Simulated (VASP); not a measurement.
# WSe2 in VASP: single point with LDA

Aim: the single point of WSe2 with LDA.

Everything below comes from runs of VASP 6.6.1. Logs are shortened: lines on timing, memory, paths and dates and some standing lists are left out, and cuts for length are marked.

## (1) The cell of the first run

The typed cell holds 6 atoms: a = 3.250 Å, b = 3.250 Å, c = 12.826 Å, α = 90.00°, β = 90.00°, γ = 120.00°.

## (2) Single point, LDA

INCAR reads:

```
SYSTEM = WSe2
PREC = Accurate
ENCUT = 500
EDIFF = 1E-6
ISMEAR = -1
SIGMA = 0.01
LREAL = .False.
LASPH = .True.
NELM = 120
ALGO = Normal
ISIF = 2
LWAVE = .False.
LCHARG = .False.
GGA = CA
NBANDS = 35
GGA_COMPAT = .False.
```

KPOINTS reads:

```
Automatic mesh
0
Gamma
  3 3 1
  0.25 0.25 0.25
```

POSCAR reads:

```
WSe2
1.0
    3.2499273810      0.0000000287      0.0000000000
   -1.6249637154      2.8145196581      0.0000000000
    0.0000000000      0.0000000000     12.8261208300
W Se
2 4
Direct
    0.6659672690      0.3340327310      0.7500000000
    0.3340327310      0.6659672690      0.2500000000
    0.3338365216      0.6659537987      0.8825710155
    0.6659537987      0.3338365216      0.3825710155
    0.3340462013      0.6661634784      0.6174289845
    0.6661634784      0.3340462013      0.1174289845
```

Potentials or basis: VASP PAW LDA potentials, release 64 (W_sv, Se).

Command:

```console
$ cat potpaw_LDA.64/W_sv/POTCAR potpaw_LDA.64/Se/POTCAR > POTCAR
$ mpirun -np 1 vasp_std > vasp.out
```

OUTCAR:

```text
SYSTEM = WSe2
   PREC = Accurate
   ENCUT = 500
   EDIFF = 1E-6
   ISMEAR = -1
   LREAL = .False.
   LASPH = .True.
   NELM = 120
   ISIF = 2
   GGA = CA

 ion  position               nearest neighbor table
   1  0.666  0.334  0.750-   3 2.53   5 2.53   3 2.53   5 2.53   5 2.54   3 2.54
   2  0.334  0.666  0.250-   6 2.53   4 2.53   6 2.53   4 2.53   4 2.54   6 2.54
   3  0.334  0.666  0.883-   1 2.53   1 2.53   1 2.54
   4  0.666  0.334  0.383-   2 2.53   2 2.53   2 2.54
   5  0.334  0.666  0.617-   1 2.53   1 2.53   1 2.54
   6  0.666  0.334  0.117-   2 2.53   2 2.53   2 2.54

  LATTYP: Found a hexagonal cell.
 ALAT       =     3.2499273810
 C/A-ratio  =     3.9465869007

  Lattice vectors:

 A1 = (   3.2499273810,   0.0000000287,   0.0000000000)
 A2 = (  -1.6249637154,   2.8145196581,   0.0000000000)
 A3 = (   0.0000000000,   0.0000000000,  12.8261208300)

Analysis of symmetry for initial positions (statically):
=====================================================================
 Subroutine PRICEL returns:
 Original cell was already a primitive cell.

 Routine SETGRP: Setting up the symmetry group for a
 hexagonal supercell.

 Subroutine GETGRP returns: Found  4 space group operations
 (whereof  2 operations were pure point group operations)
 out of a pool of 24 trial point group operations.

The static configuration has the point symmetry S_2 .
 The point group associated with its full space group is C_2h.

Analysis of symmetry for dynamics (positions and initial velocities):
=====================================================================
 Subroutine PRICEL returns:
 Original cell was already a primitive cell.

 Routine SETGRP: Setting up the symmetry group for a
 hexagonal supercell.

 Subroutine GETGRP returns: Found  4 space group operations
 (whereof  2 operations were pure point group operations)
 out of a pool of 24 trial point group operations.

The dynamic configuration has the point symmetry S_2 .
 The point group associated with its full space group is C_2h.

 Subroutine INISYM returns: Found  4 space group operations
 (whereof  2 operations are pure point group operations),
 and found     1 'primitive' translations

----------------------------------------------------------------------------------------

                                     Primitive cell

  volume of cell :     117.3203

  direct lattice vectors                    reciprocal lattice vectors
     3.249927381  0.000000029  0.000000000     0.307699181  0.177650209  0.000000000
    -1.624963715  2.814519658  0.000000000    -0.000000003  0.355300412  0.000000000
     0.000000000  0.000000000 12.826120830     0.000000000  0.000000000  0.077965896

  length of vectors
     3.249927381  3.249927381 12.826120830     0.355300412  0.355300412  0.077965896

  position of ions in fractional coordinates (direct lattice)
     0.665967269  0.334032731  0.750000000
     0.334032731  0.665967269  0.250000000
     0.333836522  0.665953799  0.882571015
     0.665953799  0.333836522  0.382571015
     0.334046201  0.666163478  0.617428985
     0.666163478  0.334046201  0.117428985

  ion indices of the primitive-cell ions
   primitive index   ion index
                 1           1
                 2           2
                 3           3
                 4           4
                 5           5
                 6           6

----------------------------------------------------------------------------------------

 KPOINTS: Automatic mesh

Automatic generation of k-mesh.
 Grid dimensions read from file:
 generate k-points for:    3    3    1

 Generating k-lattice:

  Cartesian coordinates                     Fractional coordinates (reciprocal lattice)
     0.102566394  0.059216736  0.000000000     0.333333333  0.000000000  0.000000000
    -0.000000001  0.118433471  0.000000000     0.000000000  0.333333333  0.000000000
     0.000000000  0.000000000  0.077965896     0.000000000  0.000000000  1.000000000

  Length of vectors
     0.118433471  0.118433471  0.077965896

  Shift w.r.t. Gamma in fractional coordinates (k-lattice)
     0.250000000  0.250000000  0.250000000

 Subroutine IBZKPT returns following result:
 ===========================================

 Found     30 irreducible k-points:

 Following reciprocal coordinates:
            Coordinates               Weight
  0.083333  0.083333  0.250000      2.000000
 -0.083333  0.166667  0.250000      4.000000
 -0.166667  0.083333  0.250000      4.000000
 -0.083333 -0.083333  0.250000      2.000000
  0.416667  0.083333  0.250000      4.000000
 -0.083333  0.500000  0.250000      4.000000
[... 16 lines left out ...]
 -0.166667 -0.250000  0.250000      4.000000
  0.250000 -0.416667  0.250000      4.000000
 [... further k-points ...]
   k-points           NKPTS =     30   k-points in BZ     NKDIM =     30   number of bands    NBANDS=     35
   number of dos      NEDOS =    301   number of ions     NIONS =      6
   total plane-waves  NPLWV =  55296
   dimension x,y,z NGX =    24 NGY =   24 NGZ =   96
   dimension x,y,z NGXF=    48 NGYF=   48 NGZF=  192
   ions per type =               2   4
   NGX,Y,Z   is equivalent  to a cutoff of  12.28, 12.28, 12.44 a.u.
   NGXF,Y,Z  is equivalent  to a cutoff of  24.55, 24.55, 24.89 a.u.
 SYSTEM =  WSe2
   PREC   = accura    normal or accurate (medium, high low for compatibility)
   ISTART =      0    job   : 0-new  1-cont  2-samecut
   ICHARG =      2    charge: 1-file 2-atom 10-const
   ISPIN  =      1    spin polarized calculation?
   LNONCOLLINEAR =      F non collinear calculations
   LSORBIT =      F    spin-orbit coupling
   LASPH  =      T    aspherical Exc in radial PAW
   ENCUT  =  500.0 eV  36.75 Ry    6.06 a.u.   5.93  5.93 23.38*2*pi/ulx,y,z
   NELM   =    120;   NELMIN=  2; NELMDL= -5     # of ELM steps
   EDIFF  = 0.1E-05   stopping-criterion for ELM
   LREAL  =      F    real-space projection
   EDIFFG = 0.1E-04   stopping-criterion for IOM
   NSW    =      0    number of steps for IOM
   IBRION =     -1    ionic relax: 0-MD 1-quasi-New 2-CG
   NFREE  =      0    steps in history (QN), initial steepest desc. (CG)
   ISIF   =      2    stress and relaxation
   ISYM   =      2    0-nonsym 1-usesym 2-fastsym
   POTIM  = 0.5000    time-step for ionic-motion
   TEBEG  =    0.0;   TEEND  =   0.0 temperature during run
   PSTRESS=    0.0 pullay stress
   NELECT =      52.0000    total number of electrons
   NUPDOWN=      -1.0000    fix difference up-down
   EMIN   =  10.00;   EMAX   =-10.00  energy-range for DOS
   EFERMI =   0.00;   METHOD = LEGACY
   ISMEAR =    -1;   SIGMA  =   0.01  broadening in eV -4-tet -1-fermi 0-gaus
   EFERMI_NEDOS =   21; number of points for ismear=-14 and -15
   IALGO  =     38    algorithm
   IMIX   =      4    mixing-type and parameters
     AMIX     =   0.40;   BMIX     =  1.00
     AMIX_MAG =   1.60;   BMIX_MAG =  1.00
  volume/ion in A,a.u.               =      19.55       131.95
  Fermi-wavevector in a.u.,A,eV,Ry     =   1.248202  2.358760 21.197987  1.558008
  Thomas-Fermi vector in A             =   2.382299
   LORBIT       =      0    0 simple, 1 ext, 2 COOP (PROOUT), +10 PAW based schemes
   GGA     = CA    functional components
   LHFCALC =     F    Hartree Fock is set to
   AEXX    =    0.0000 exact exchange contribution
   IVDW    =     0    specifies the selected vdW correction
   LEPSILON=     F    determine dielectric tensor
   LRPA    =     F    only Hartree local field effects (RPA)
 non-spin polarized calculation
  energy-cutoff  :      500.00
  volume of cell :      117.32
 maximum number of plane-waves:      2991
   NGX = 11   NGY = 11   NGZ = 47

 number of electron      51.9999997 magnetization

 Free energy of the ion-electron system (eV)
  ---------------------------------------------------
  ext. energy  EPLUGINS =         0.00000000
  ---------------------------------------------------
  free energy    TOTEN  =       -48.49419337 eV

  energy without entropy =      -48.49419337  energy(sigma->0) =      -48.49419337

 E-fermi :   6.4537     XC(G=0): -11.2253

 val. band max:        6.0756875740   @ k =  -0.0833  -0.0833   0.2500
 cond. band min:       7.6823032401   @ k =   0.1667   0.2500   0.2500
 fundamental gap:      1.6066156660
 Fermi energy:         6.4536554905

 k-point     1 :       0.0833    0.0833    0.2500
  band No.  band energies     occupation
      1     -67.2447      2.00000
      2     -67.2447      2.00000
      3     -31.7521      2.00000
      4     -31.7520      2.00000
      5     -31.6525      2.00000
      6     -31.6525      2.00000
[... 27 lines left out ...]
     34       9.9902      0.00000
     35      12.7758      0.00000

 k-point     2 :      -0.0833    0.1667    0.2500
  band No.  band energies     occupation
      1     -67.2447      2.00000
      2     -67.2447      2.00000
      3     -31.7520      2.00000
      4     -31.7520      2.00000
      5     -31.6541      2.00000
      6     -31.6541      2.00000
[... 27 lines left out ...]
     34       9.9561      0.00000
     35      12.7714      0.00000

 k-point     3 :      -0.1667    0.0833    0.2500
  band No.  band energies     occupation
      1     -67.2447      2.00000
      2     -67.2447      2.00000
      3     -31.7520      2.00000
      4     -31.7520      2.00000
      5     -31.6541      2.00000
      6     -31.6541      2.00000
[... 27 lines left out ...]
     34       9.9560      0.00000
     35      12.7716      0.00000
[... 723 lines left out ...]
 k-point    23 :      -0.1667   -0.2500    0.2500
  band No.  band energies     occupation
      1     -67.2365      2.00000
      2     -67.2365      2.00000
      3     -31.8020      2.00000
      4     -31.8020      2.00000
      5     -31.7185      2.00000
      6     -31.7184      2.00000
[... 27 lines left out ...]
     34      11.1730      0.00000
     35      12.4940      0.00000

 k-point    24 :       0.2500   -0.4167    0.2500
  band No.  band energies     occupation
      1     -67.2365      2.00000
      2     -67.2365      2.00000
      3     -31.8041      2.00000
      4     -31.8041      2.00000
      5     -31.7183      2.00000
      6     -31.7183      2.00000
[... 27 lines left out ...]
     34      11.2139      0.00000
     35      12.4821      0.00000

 [... further k-points ...]

------------------------ aborting loop because EDIFF is reached ----------------------------------------

  FORCE on cell =-STRESS in cart. coord.  units (eV):
  Direction    XX          YY          ZZ          XY          YZ          ZX
  --------------------------------------------------------------------------------------
  -------------------------------------------------------------------------------------
  Total       -1.1677775     -1.2653085     -2.7024967     -0.0844644      0.0152037      0.0087779
  in kB      -15.9476758    -17.2796024    -36.9064675     -1.1534823      0.2076288      0.1198750
  external PRESSURE =     -23.3779153 kB  Pullay stress =       0.0000000 kB

 VOLUME and BASIS-vectors are now :
 -----------------------------------------------------------------------------
  energy-cutoff  :      500.00
  volume of cell :      117.32
      direct lattice vectors                 reciprocal lattice vectors
     3.249927381  0.000000029  0.000000000     0.307699181  0.177650209  0.000000000
    -1.624963715  2.814519658  0.000000000    -0.000000003  0.355300412  0.000000000
     0.000000000  0.000000000 12.826120830     0.000000000  0.000000000  0.077965896

 POSITION                                       TOTAL-FORCE (eV/Angst)
 -----------------------------------------------------------------------------------
      1.62155      0.94014      9.61959         0.109974     -0.063493      0.000000
      0.00341      1.87438      3.20653        -0.109974      0.063493      0.000000
      0.00279      1.87434     11.31996        -0.053519      0.034116     -0.370076
      1.62183      0.93959      4.90690         0.056305     -0.029291     -0.370076
      0.00313      1.87493      7.91922        -0.056305      0.029291      0.370076
      1.62217      0.94018      1.50616         0.053519     -0.034116      0.370076
 -----------------------------------------------------------------------------------
    total drift:                               -0.000000      0.000000     -0.000000

  FREE ENERGIE OF THE ION-ELECTRON SYSTEM (eV)
  ---------------------------------------------------
  free  energy   TOTEN  =       -48.4941933674 eV

  energy  without entropy=      -48.4941933674  energy(sigma->0) =      -48.49419337
```

It took 56 s on 1 thread of Intel Xeon 6975P-C (Granite Rapids), shared host; peak memory 0.24 GiB.

Results:

```
Free energy            : -48.4942 eV
Pressure               : -2.3 GPa
Largest force          : 0.375 eV/Å
Band gap on the k mesh : 1.61 eV (least direct gap 2.01 eV)
```

Forces in eV/Å, atoms in the order of the input:
```
W    0.110 -0.063  0.000
W   -0.110  0.063  0.000
Se  -0.054  0.034 -0.370
Se   0.056 -0.029 -0.370
Se  -0.056  0.029  0.370
Se   0.054 -0.034  0.370
```

Levels at points of the mesh, in eV from the valence-band top:
| k point | band 23 | band 24 | band 25 | band 26 | band 27 | band 28 | band 29 | band 30 |
| --- | --- | --- | --- | --- | --- | --- | --- | --- |
| (0.08, 0.08, 0.25) | -0.91 | -0.81 | -0.13 | 0.00 | 2.41 | 2.68 | 2.92 | 2.95 |

Caveat: spin-orbit coupling is left out, which moves the levels of the heavy elements; a shifted mesh leaves out Γ, where band edges can lie. A k mesh can miss the band edges.
